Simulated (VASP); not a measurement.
# NiS: what each functional gives, and what it costs, part 2 of 3

Aim: the band gap of NiS at many levels of theory on one cell, with the cost of each. The start is a cell from a database of measured crystal structures.

VASP 6.6.1, plane waves and PAW; the level of theory is named at each step.

So far. Step 7 (The orders side by side): The session goes on in the lowest magnetic state found: antiferromagnetic. The next one lies 56.2 meV an atom higher. The search used PBEsol + U; the runs below name their own level. Step 8 (Bands with LDA): There is no gap at this level.

The database entry behind the starting cell differs from later determinations by our own check (about 0.4 % short), so it need not match the best structure at ambient conditions.

## Step 9: Bands with PBEsol

This step: PBEsol, spin-polarised from an antiferromagnetic start; plane waves and PAW (Ni, S) (VASP 6.6.1).

INCAR

```
SYSTEM = NiS
PREC = Accurate
ENCUT = 400
EDIFF = 1E-06
NELM = 100
ISMEAR = 0
SIGMA = 0.02
LREAL = .FALSE.
ALGO = Normal
GGA = PS
NBANDS = 32
ISPIN = 2
MAGMOM = 1.19 -1.19 0 0
LASPH = .TRUE.
LMAXMIX = 4
LORBIT = 11
LWAVE = .FALSE.
LCHARG = .FALSE.
KPAR = 8
```

POSCAR

```
NiS
1.0
    3.4250000000      0.0000000000      0.0000000000
   -1.7125000000      2.9661370080      0.0000000000
    0.0000000000      0.0000000000      5.3400000000
Ni S
2 2
Direct
    0.0000000000      0.0000000000      0.0000000000
    0.0000000000      0.0000000000      0.5000000000
    0.3333333333      0.6666666667      0.2500000000
    0.6666666667      0.3333333333      0.7500000000
```

KPOINTS

```
Automatic mesh
0
Gamma
5 5 3
0 0 0
```

KPOINTS_OPT

```
Line mode
16
Line-mode
Reciprocal
  0.00000000   0.00000000   0.00000000 GAMMA
  0.50000000   0.00000000   0.00000000 M

  0.50000000   0.00000000   0.00000000 M
  0.33333333   0.33333333   0.00000000 K

  0.33333333   0.33333333   0.00000000 K
  0.00000000   0.00000000   0.00000000 GAMMA

  0.00000000   0.00000000   0.00000000 GAMMA
  0.00000000   0.00000000   0.50000000 A

  0.00000000   0.00000000   0.50000000 A
  0.50000000   0.00000000   0.50000000 L

  0.50000000   0.00000000   0.50000000 L
  0.33333333   0.33333333   0.50000000 H

  0.33333333   0.33333333   0.50000000 H
  0.00000000   0.00000000   0.50000000 A

  0.50000000   0.00000000   0.50000000 L
  0.50000000   0.00000000   0.00000000 M

  0.33333333   0.33333333   0.00000000 K
  0.33333333   0.33333333   0.50000000 H
```

PAW data sets: Ni and S (PBE family, release 64).

Launch:

```bash
$ mpirun -np 8 vasp_std
```

The job ended after 24 s (8 MPI ranks of Intel Xeon Platinum 8488C (Sapphire Rapids), shared host; peak memory 1.6 GiB).

At this level the cell is under a tension of 8.4 GPa, so at these settings it is away from equilibrium.

This step gave:

| Item | Value |
| --- | --- |
| SCF cycles | 20 |
| free energy (TOTEN) | -22.42 eV |
| energy at zero smearing | -22.41 eV |
| Fermi energy | 8.538 eV |
| pressure | -8.413 GPa |

Both spin channels agree. Electronic bands along the path, in eV, zero at the Fermi level; # counts the bands kept:

```
          point    #11    #12    #13    #14    #15    #16   #17   #18
              Γ  -1.55  -1.55  -1.00  -0.52   1.45   1.45  3.55  4.19
0.47 of the way  -1.56  -1.37  -0.68  -0.13   0.29   1.26  4.82  5.95
              M  -1.75  -1.49  -1.31  -0.83   0.51   1.51  4.43  4.72
0.53 of the way  -1.71  -1.41  -1.36  -0.53   0.12   0.33  3.28  5.95
              K  -1.72  -1.44  -0.77  -0.77  -0.29  -0.29  2.69  7.60
0.53 of the way  -1.57  -1.36  -0.71   0.26   0.41   0.41  5.37  6.09
              Γ  -1.55  -1.55  -1.00  -0.52   1.45   1.45  3.55  4.19
0.47 of the way  -1.66  -0.88  -0.67  -0.67   1.24   1.24  4.03  4.97
              A  -1.65  -1.61   0.46   0.46   0.51   0.51  5.18  5.19
0.53 of the way  -1.24  -1.20  -0.49  -0.43   0.02   0.06  4.67  4.67
              L  -1.58  -1.54  -0.45  -0.39   0.26   0.33  3.39  3.40
0.53 of the way  -1.64  -1.61  -1.03  -1.02   0.94   0.96  4.37  4.38
              H  -1.47  -1.47  -1.27  -1.27   1.22   1.22  5.37  5.37
0.47 of the way  -1.23  -1.20  -0.93  -0.89   0.30   0.31  5.40  5.40
              A  -1.65  -1.61   0.46   0.46   0.51   0.51  5.18  5.19
      jump to L  -1.58  -1.54  -0.45  -0.39   0.26   0.33  3.39  3.40
0.47 of the way  -1.67  -1.41  -1.29  -0.49   0.69   0.70  2.95  4.57
              M  -1.75  -1.49  -1.31  -0.83   0.51   1.51  4.43  4.72
      jump to K  -1.72  -1.44  -0.77  -0.77  -0.29  -0.29  2.69  7.60
0.53 of the way  -1.61  -1.58  -1.09  -1.09   0.53   0.53  3.86  6.54
              H  -1.47  -1.47  -1.27  -1.27   1.22   1.22  5.37  5.37
```

Of the projections kept (Ni, S), the largest for each band there; the rest of the weight can lie on other orbitals:

```
point      #11      #12      #13      #14      #15      #16      #17      #18
    Γ  Ni 1.00  Ni 1.00   S 0.94  Ni 0.97  Ni 0.62  Ni 0.62  Ni 0.60  Ni 0.51
    M  Ni 0.98  Ni 1.00  Ni 1.00  Ni 0.91  Ni 0.84  Ni 0.58  Ni 0.70  Ni 0.89
    K  Ni 1.00  Ni 1.00  Ni 0.89  Ni 0.89  Ni 0.84  Ni 0.84  Ni 1.00  Ni 0.53
    Γ  Ni 1.00  Ni 1.00   S 0.94  Ni 0.97  Ni 0.62  Ni 0.62  Ni 0.60  Ni 0.51
    A  Ni 0.86  Ni 0.86  Ni 0.57  Ni 0.57  Ni 0.58  Ni 0.58  Ni 0.64  Ni 0.64
    L  Ni 0.98  Ni 0.98  Ni 0.76  Ni 0.77  Ni 0.73  Ni 0.74  Ni 0.69  Ni 0.69
```

Spin moment in the PAW sphere by atom:

```
atom  spin moment in the PAW sphere (μB)
 Ni1                              0.0620
 Ni2                             -0.0620
  S3                              0.0000
  S4                              0.0000
```

There is no gap at this level.

## Step 10: Bands with r2SCAN

This step: r2SCAN, spin-polarised from an antiferromagnetic start; plane waves and PAW (Ni, S) (VASP 6.6.1).

r2SCAN adds the kinetic-energy density, costs more than a GGA and is run with LASPH.

Edit INCAR of step 9 so:

```diff
@@ -9,3 +9,4 @@
 ALGO = Normal
-GGA = PS
+METAGGA = R2SCAN
+LASPH = .TRUE.
 NBANDS = 32
@@ -13,3 +14,2 @@
 MAGMOM = 1.19 -1.19 0 0
-LASPH = .TRUE.
 LMAXMIX = 4
```

POSCAR is that of step 9.

KPOINTS is that of step 9.

KPOINTS_OPT is that of step 9.

Launch:

```bash
$ mpirun -np 8 vasp_std
```

It took 72 s on 8 MPI ranks; peak memory 1.7 GiB; 9.5 min of CPU time.

The magnetic order is the lowest of the few collinear ones that converged above; longer or canted patterns were not tried. At this level the cell is under a pressure of 3.4 GPa, so at these settings it is away from equilibrium.

Both spin channels agree. Electronic bands along the path, in eV, zero at the valence-band top; v1 is the highest filled band, c1 the lowest empty one:

```
          point     v4     v3     v2     v1    c1    c2    c3    c4
              Γ  -1.39  -1.39  -1.09  -0.72  1.86  1.86  4.33  5.18
0.47 of the way  -1.91  -1.51  -1.21  -0.45  1.21  1.79  5.46  6.69
              M  -2.03  -1.70  -1.67  -0.93  1.06  2.01  5.12  5.18
0.53 of the way  -2.18  -1.73  -1.55  -0.89  0.91  0.96  3.75  6.50
              K  -2.30  -1.88  -1.19  -1.19  0.63  0.63  3.08  8.33
0.53 of the way  -1.93  -1.66  -1.24  -0.18  1.06  1.47  5.94  6.68
              Γ  -1.39  -1.39  -1.09  -0.72  1.86  1.86  4.33  5.18
0.47 of the way  -1.56  -1.32  -0.64  -0.64  1.73  1.73  4.77  5.90
              A  -2.17  -1.75   0.00   0.00  1.50  1.50  5.83  6.01
0.53 of the way  -1.92  -1.24  -1.13  -0.51  0.64  1.02  5.23  5.33
              L  -1.82  -1.75  -1.15  -0.50  0.67  1.56  4.01  4.09
0.53 of the way  -2.01  -1.74  -1.33  -1.21  1.31  1.82  5.02  5.10
              H  -1.82  -1.82  -1.51  -1.51  1.81  1.81  6.11  6.11
0.47 of the way  -1.72  -1.69  -1.27  -0.79  0.86  1.02  6.01  6.09
              A  -2.17  -1.75   0.00   0.00  1.50  1.50  5.83  6.01
      jump to L  -1.82  -1.75  -1.15  -0.50  0.67  1.56  4.01  4.09
0.47 of the way  -1.86  -1.73  -1.49  -0.76  1.28  1.40  3.61  5.08
              M  -2.03  -1.70  -1.67  -0.93  1.06  2.01  5.12  5.18
      jump to K  -2.30  -1.88  -1.19  -1.19  0.63  0.63  3.08  8.33
0.53 of the way  -2.06  -2.00  -1.34  -1.34  1.20  1.20  4.33  7.31
              H  -1.82  -1.82  -1.51  -1.51  1.81  1.81  6.11  6.11
```

Of the projections kept (Ni, S), the largest for each band there; the rest of the weight can lie on other orbitals:

```
point       v4       v3       v2       v1       c1       c2       c3       c4
    Γ   S 0.88   S 0.88  Ni 0.96   S 0.94  Ni 0.65  Ni 0.65  Ni 0.61  Ni 0.54
    M  Ni 0.97  Ni 0.99  Ni 0.93  Ni 0.84  Ni 0.90  Ni 0.63  Ni 0.89  Ni 0.71
    K  Ni 0.95  Ni 1.00  Ni 0.84  Ni 0.84  Ni 0.91  Ni 0.91  Ni 1.00  Ni 0.54
    Γ   S 0.88   S 0.88  Ni 0.96   S 0.94  Ni 0.65  Ni 0.65  Ni 0.61  Ni 0.54
    A  Ni 0.80  Ni 0.84   S 0.58   S 0.58  Ni 0.67  Ni 0.67  Ni 0.65  Ni 0.66
    L  Ni 0.98  Ni 0.97  Ni 0.62  Ni 0.59  Ni 0.84  Ni 0.80  Ni 0.71  Ni 0.70
```

The gap is 0.57 eV, indirect, from A to a point between the labelled ones. LDA gave none; this run took 2.7 times the core time.

## Step 11: Bands with TB-mBJ

This step: TB-mBJ, spin-polarised from an antiferromagnetic start; plane waves and PAW (Ni, S) (VASP 6.6.1).

TB-mBJ is a local potential fitted to gaps: it costs far less than a hybrid but gives no energy.

Edit INCAR of step 10 so:

```diff
@@ -4,3 +4,3 @@
 EDIFF = 1E-06
-NELM = 100
+NELM = 150
 ISMEAR = 0
@@ -9,3 +9,3 @@
 ALGO = Normal
-METAGGA = R2SCAN
+METAGGA = MBJ
 LASPH = .TRUE.
```

POSCAR is that of step 10.

KPOINTS is that of step 10.

KPOINTS_OPT is that of step 10.

Launch:

```bash
$ mpirun -np 8 vasp_std
```

Run time: 46 s. Hardware: 8 MPI ranks; peak memory 1.8 GiB.

This functional is a potential without an energy, so its energies, forces and stress mean nothing and are not read.

Both spin channels agree. The electronic bands at the labelled points (eV, zero at the valence-band top; v1 is the highest filled band, c1 the lowest empty one):

```
          point     v4     v3     v2     v1    c1    c2    c3    c4
              Γ  -1.32  -1.16  -1.16  -0.53  2.46  2.46  4.92  5.83
0.47 of the way  -1.76  -1.43  -1.30  -0.34  2.09  2.47  6.03  7.25
              M  -2.14  -1.87  -1.32  -0.84  1.99  2.66  5.57  5.78
0.53 of the way  -2.21  -1.87  -1.44  -0.91  1.86  1.90  4.45  6.94
              K  -2.26  -2.01  -1.27  -1.27  1.67  1.67  3.81  8.90
0.53 of the way  -1.89  -1.60  -1.46  -0.15  1.92  2.34  6.59  7.21
              Γ  -1.32  -1.16  -1.16  -0.53  2.46  2.46  4.92  5.83
0.47 of the way  -1.56  -1.26  -0.48  -0.48  2.40  2.40  5.31  6.46
              A  -2.11  -1.77   0.00   0.00  2.31  2.31  6.30  6.49
0.53 of the way  -1.96  -1.28  -1.11  -0.53  1.66  1.93  5.85  5.93
              L  -1.92  -1.87  -1.09  -0.51  1.67  2.49  4.70  4.81
0.53 of the way  -2.10  -1.85  -1.23  -0.93  2.06  2.64  5.64  5.76
              H  -1.84  -1.84  -1.25  -1.25  2.55  2.55  6.64  6.64
0.47 of the way  -1.75  -1.69  -1.25  -0.70  1.80  1.87  6.58  6.65
              A  -2.11  -1.77   0.00   0.00  2.31  2.31  6.30  6.49
      jump to L  -1.92  -1.87  -1.09  -0.51  1.67  2.49  4.70  4.81
0.47 of the way  -2.00  -1.88  -1.22  -0.66  2.09  2.28  4.33  5.62
              M  -2.14  -1.87  -1.32  -0.84  1.99  2.66  5.57  5.78
      jump to K  -2.26  -2.01  -1.27  -1.27  1.67  1.67  3.81  8.90
0.53 of the way  -2.01  -2.01  -1.26  -1.26  2.08  2.08  5.00  7.74
              H  -1.84  -1.84  -1.25  -1.25  2.55  2.55  6.64  6.64
```

Of the projections kept (Ni, S), the largest for each band there; the rest of the weight can lie on other orbitals:

```
point       v4       v3       v2       v1       c1       c2       c3       c4
    Γ  Ni 0.96   S 0.88   S 0.88   S 0.94  Ni 0.72  Ni 0.72  Ni 0.62  Ni 0.54
    M  Ni 0.99  Ni 0.98  Ni 0.79  Ni 0.76  Ni 0.93  Ni 0.71  Ni 0.90  Ni 0.71
    K  Ni 0.91  Ni 1.00  Ni 0.79  Ni 0.79  Ni 0.93  Ni 0.93  Ni 1.00  Ni 0.56
    Γ  Ni 0.96   S 0.88   S 0.88   S 0.94  Ni 0.72  Ni 0.72  Ni 0.62  Ni 0.54
    A  Ni 0.76  Ni 0.80   S 0.62   S 0.62  Ni 0.74  Ni 0.74  Ni 0.65  Ni 0.66
    L  Ni 0.94  Ni 0.94  Ni 0.56  Ni 0.53  Ni 0.88  Ni 0.84  Ni 0.73  Ni 0.72
```

The gap is 1.58 eV, indirect, from A to a point between the labelled ones. LDA gave none; this run took 1.7 times the core time.

## Step 12: Bands with TPSS

This step: TPSS, spin-polarised from an antiferromagnetic start; plane waves and PAW (Ni, S) (VASP 6.6.1).

TPSS is an older meta-GGA.

Edit INCAR of step 11 so:

```diff
@@ -4,3 +4,3 @@
 EDIFF = 1E-06
-NELM = 150
+NELM = 100
 ISMEAR = 0
@@ -9,3 +9,3 @@
 ALGO = Normal
-METAGGA = MBJ
+METAGGA = TPSS
 LASPH = .TRUE.
```

POSCAR is that of step 11.

KPOINTS is that of step 11.

KPOINTS_OPT is that of step 11.

Launch:

```bash
$ mpirun -np 8 vasp_std
```

It took 78 s on 8 MPI ranks; peak memory 1.7 GiB; 10 min of CPU time.

Both spin channels agree. Electronic bands along the path, in eV, zero at the Fermi level; # counts the bands kept:

```
          point    #11    #12    #13    #14   #15   #16   #17   #18
              Γ  -1.44  -1.44  -0.82  -0.74  1.59  1.59  3.75  4.53
0.47 of the way  -1.71  -1.39  -0.88  -0.29  0.71  1.46  5.02  6.23
              M  -1.75  -1.60  -1.44  -0.81  0.70  1.69  4.67  4.81
0.53 of the way  -1.83  -1.48  -1.41  -0.65  0.43  0.55  3.54  6.12
              K  -1.92  -1.59  -0.92  -0.92  0.09  0.09  2.92  7.90
0.53 of the way  -1.68  -1.45  -0.91   0.01  0.64  0.93  5.66  6.30
              Γ  -1.44  -1.44  -0.82  -0.74  1.59  1.59  3.75  4.53
0.47 of the way  -1.57  -1.05  -0.60  -0.60  1.42  1.42  4.22  5.30
              A  -1.90  -1.60   0.20   0.20  1.02  1.02  5.35  5.45
0.53 of the way  -1.57  -1.11  -0.85  -0.26  0.11  0.55  4.87  4.92
              L  -1.62  -1.53  -0.82  -0.17  0.17  0.95  3.61  3.69
0.53 of the way  -1.75  -1.54  -1.11  -1.08  1.01  1.34  4.61  4.69
              H  -1.59  -1.59  -1.33  -1.33  1.44  1.44  5.63  5.63
0.47 of the way  -1.46  -1.34  -1.13  -0.69  0.45  0.63  5.62  5.69
              A  -1.90  -1.60   0.20   0.20  1.02  1.02  5.35  5.45
      jump to L  -1.62  -1.53  -0.82  -0.17  0.17  0.95  3.61  3.69
0.47 of the way  -1.61  -1.49  -1.35  -0.57  0.92  0.96  3.20  4.73
              M  -1.75  -1.60  -1.44  -0.81  0.70  1.69  4.67  4.81
      jump to K  -1.92  -1.59  -0.92  -0.92  0.09  0.09  2.92  7.90
0.53 of the way  -1.76  -1.72  -1.15  -1.15  0.77  0.77  4.11  6.81
              H  -1.59  -1.59  -1.33  -1.33  1.44  1.44  5.63  5.63
```

Of the projections kept (Ni, S), the largest for each band there; the rest of the weight can lie on other orbitals:

```
point      #11      #12      #13      #14      #15      #16      #17      #18
    Γ   S 0.88   S 0.88   S 0.94  Ni 0.97  Ni 0.62  Ni 0.62  Ni 0.61  Ni 0.52
    M  Ni 0.97  Ni 0.99  Ni 0.99  Ni 0.89  Ni 0.86  Ni 0.59  Ni 0.71  Ni 0.89
    K  Ni 0.97  Ni 1.00  Ni 0.86  Ni 0.86  Ni 0.89  Ni 0.89  Ni 1.00  Ni 0.53
    Γ   S 0.88   S 0.88   S 0.94  Ni 0.97  Ni 0.62  Ni 0.62  Ni 0.61  Ni 0.52
    A  Ni 0.83  Ni 0.86   S 0.51   S 0.51  Ni 0.63  Ni 0.63  Ni 0.64  Ni 0.65
    L  Ni 0.99  Ni 0.98  Ni 0.69  Ni 0.66  Ni 0.81  Ni 0.78  Ni 0.70  Ni 0.69
```

There is no gap at this level; the bands overlap by 0.15 eV.

## Step 13: Bands with SCAN

This step: SCAN, spin-polarised from an antiferromagnetic start; plane waves and PAW (Ni, S) (VASP 6.6.1).

SCAN adds the kinetic-energy density; it is numerically more delicate than r2SCAN.

Edit INCAR of step 12 so:

```diff
@@ -9,3 +9,3 @@
 ALGO = Normal
-METAGGA = TPSS
+METAGGA = SCAN
 LASPH = .TRUE.
```

POSCAR is that of step 12.

KPOINTS is that of step 12.

KPOINTS_OPT is that of step 12.

Launch:

```bash
$ mpirun -np 8 vasp_std
```

The job ended after 74 s (8 MPI ranks; peak memory 1.7 GiB).

At this level the cell is under a pressure of 4.9 GPa, so at these settings it is away from equilibrium.

Both spin channels agree. The electronic bands at the labelled points (eV, zero at the valence-band top; v1 is the highest filled band, c1 the lowest empty one):

```
          point     v4     v3     v2     v1    c1    c2    c3    c4
              Γ  -1.36  -1.28  -1.28  -0.60  2.11  2.11  4.36  5.14
0.47 of the way  -2.02  -1.52  -1.48  -0.45  1.57  2.08  5.48  6.64
              M  -2.32  -2.05  -1.63  -1.00  1.36  2.29  5.07  5.21
0.53 of the way  -2.37  -2.04  -1.68  -1.04  1.27  1.29  3.71  6.51
              K  -2.40  -2.18  -1.42  -1.42  1.02  1.02  3.00  8.36
0.53 of the way  -2.16  -1.76  -1.51  -0.21  1.38  1.84  5.91  6.69
              Γ  -1.36  -1.28  -1.28  -0.60  2.11  2.11  4.36  5.14
0.47 of the way  -1.64  -1.44  -0.58  -0.58  2.01  2.01  4.79  5.86
              A  -2.26  -1.98   0.00   0.00  1.84  1.84  5.83  5.99
0.53 of the way  -2.13  -1.41  -1.21  -0.59  1.01  1.37  5.23  5.33
              L  -2.15  -2.07  -1.20  -0.57  1.04  1.96  3.98  4.13
0.53 of the way  -2.30  -2.04  -1.42  -1.16  1.59  2.19  5.00  5.15
              H  -2.03  -2.03  -1.53  -1.53  2.13  2.13  6.15  6.15
0.47 of the way  -1.95  -1.82  -1.41  -0.83  1.19  1.33  6.00  6.15
              A  -2.26  -1.98   0.00   0.00  1.84  1.84  5.83  5.99
      jump to L  -2.15  -2.07  -1.20  -0.57  1.04  1.96  3.98  4.13
0.47 of the way  -2.21  -2.07  -1.44  -0.79  1.58  1.73  3.63  5.08
              M  -2.32  -2.05  -1.63  -1.00  1.36  2.29  5.07  5.21
      jump to K  -2.40  -2.18  -1.42  -1.42  1.02  1.02  3.00  8.36
0.53 of the way  -2.20  -2.20  -1.47  -1.47  1.53  1.54  4.28  7.38
              H  -2.03  -2.03  -1.53  -1.53  2.13  2.13  6.15  6.15
```

Of the projections kept (Ni, S), the largest for each band there; the rest of the weight can lie on other orbitals:

```
point       v4       v3       v2       v1       c1       c2       c3       c4
    Γ  Ni 0.96   S 0.87   S 0.87   S 0.94  Ni 0.67  Ni 0.67  Ni 0.62  Ni 0.54
    M  Ni 0.99  Ni 0.98  Ni 0.85  Ni 0.80  Ni 0.93  Ni 0.66  Ni 0.87  Ni 0.71
    K  Ni 0.93  Ni 1.00  Ni 0.80  Ni 0.80  Ni 0.92  Ni 0.92  Ni 1.00  Ni 0.53
    Γ  Ni 0.96   S 0.87   S 0.87   S 0.94  Ni 0.67  Ni 0.67  Ni 0.62  Ni 0.54
    A  Ni 0.78  Ni 0.81   S 0.61   S 0.61  Ni 0.70  Ni 0.70  Ni 0.64  Ni 0.66
    L  Ni 0.96  Ni 0.95  Ni 0.58  Ni 0.56  Ni 0.86  Ni 0.82  Ni 0.71  Ni 0.70
```

The gap is 0.95 eV, indirect, from A to a point between the labelled ones. LDA gave none; this run took 2.7 times the core time.

## Step 14: Starting orbitals for the hybrid

This step: PBEsol, spin-polarised from an antiferromagnetic start; plane waves and PAW (Ni, S) (VASP 6.6.1).

A hybrid converges badly from random orbitals, so a cheap semilocal run writes a WAVECAR on the same mesh first.

INCAR

```
SYSTEM = NiS
PREC = Accurate
ENCUT = 400
EDIFF = 1E-05
NELM = 100
ISMEAR = 0
SIGMA = 0.02
LREAL = .FALSE.
ALGO = Normal
GGA = PS
NBANDS = 24
ISPIN = 2
MAGMOM = 1.19 -1.19 0 0
LASPH = .TRUE.
LMAXMIX = 4
LORBIT = 11
LWAVE = .TRUE.
LCHARG = .FALSE.
KPAR = 8
```

POSCAR is that of step 13.

KPOINTS is that of step 13.

Launch:

```bash
$ mpirun -np 8 vasp_std
```

Elapsed: 15 s, on 8 MPI ranks; peak memory 1.5 GiB; 1.8 min of CPU time.

At this level the cell is under a tension of 8.3 GPa, so at these settings it is away from equilibrium.

This step gave:

- SCF cycles: 19
- bands: 24
- free energy (TOTEN): -22.42 eV
- Fermi energy: 8.538 eV
- pressure: -8.342 GPa
- metallic: yes

Spin moment in the PAW sphere by atom:

```
atom  spin moment in the PAW sphere (μB)
 Ni1                              0.0580
 Ni2                             -0.0580
  S3                              0.0000
  S4                              0.0000
```

## Step 15: Bands with HSE06

This step: HSE06, spin-polarised from an antiferromagnetic start; plane waves and PAW (Ni, S) (VASP 6.6.1).

HSE06 mixes in a quarter of exact exchange at short range, at far higher cost; in semiconductors this cures much of the gap error, while metals seldom gain.

INCAR

```
SYSTEM = NiS
PREC = Accurate
ENCUT = 400
EDIFF = 1E-06
NELM = 100
ISMEAR = 0
SIGMA = 0.02
LREAL = .FALSE.
ALGO = Normal
LHFCALC = .TRUE.
AEXX = 0.25
GGA = PE
HFSCREEN = 0.2
LASPH = .TRUE.
NBANDS = 24
ISPIN = 2
MAGMOM = 1.19 -1.19 0 0
LMAXMIX = 4
PRECFOCK = Fast
LORBIT = 11
LWAVE = .FALSE.
LCHARG = .FALSE.
KPAR = 8
```

POSCAR is that of step 14.

KPOINTS is that of step 14.

Edit KPOINTS_OPT of step 13 so:

```diff
@@ -1,3 +1,3 @@
 Line mode
-16
+6
 Line-mode
```

The run starts from files that an earlier step left in the folder.

Launch:

```bash
$ mpirun -np 8 vasp_std
```

It took 28 min on 8 MPI ranks; peak memory 2.5 GiB.

(Part 2 of 3 ends here.)

[Lines on the potential files, build, host, timing and source positions are cut from VASP's logs without a mark.]

[Logs are printed without paths, hosts, clocks, repeated set-up lines and the standing remarks that a program may print on its own settings, such as how far it seeks lower states.]

[Hosts, paths, dates, database ids (printed as entryN), source tags and the programs' standing remarks are cut or masked in the printed files.]

[A measured line is paired with the nearest computed mode of its activity, which favours agreement.]

[In band tables of VASP the shares of atoms and orbitals are scaled to a sum of 1 inside the atoms' spheres.]
